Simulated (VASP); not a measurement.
Input of a VASP 6.6.1 run:

run.py

```python
from ase.calculators.vasp import Vasp
from ase.dft.bandgap import bandgap
from ase.spacegroup import crystal

atoms = crystal(
    ['Sb', 'Zr', 'Ge'],
    basis=[[0.0, 0.5, 0.38832534], [0.0, 0.5, 0.75058929], [0.0, 0.0, 0.0]],
    spacegroup=129,
    setting=1,
    cellpar=[3.82162883, 3.82162883, 8.71515093, 90.0, 90.0, 90.0],
    primitive_cell=True,
)
calc = Vasp(
    directory='calc',
    xc='pbesol',
    pp='PBE',
    setups='gw',
    prec='Accurate',
    encut=550,
    ediff=1e-07,
    ismear=0,
    sigma=0.05,
    lreal=False,
    lasph=True,
    nelm=100,
    algo='Normal',
    isif=2,
    lwave=False,
    lcharg=True,
    lelf=True,
    lvhar=True,
    kpts=[7, 7, 3],
    gamma=True,
)
atoms.calc = calc

print('energy (eV):', atoms.get_potential_energy())
print('free energy (eV):', atoms.get_potential_energy(force_consistent=True))
print('forces (eV/A):')
print(atoms.get_forces())
print('stress (eV/A^3, Voigt):', atoms.get_stress())
print('Fermi level (eV):', calc.get_fermi_level())
gap, top, bottom = bandgap(calc)
print('band gap (eV):', gap, 'from (spin, k, band)', top, 'to', bottom)
```

Potentials or basis: VASP PAW PBE potentials, release 64 (Sb_d_GW, Zr_sv_GW, Ge_d_GW).

The run is started by

```sh
$ python run.py
```

Q: Predict the largest force.

A: 0.062 eV/Å.

Q: Estimate the band gap on the k mesh.

A: None (metal or under the smearing width).

Stress tensor (GPa, compression positive):
```
-3.06  0.00  0.00
 0.00 -3.06  0.00
 0.00  0.00 -4.45
```

Caveat: the PAW data sets were made with another functional, which shifts forces and pressure a little. The run has no spin-orbit coupling, so splittings on Sb are missing.

Time and hardware: the PBEsol single point behind this (6 atoms in its input) took 2.2 min on one MPI rank of AMD EPYC 9R45 (Zen 5). The host was shared with other jobs, which can slow a run.
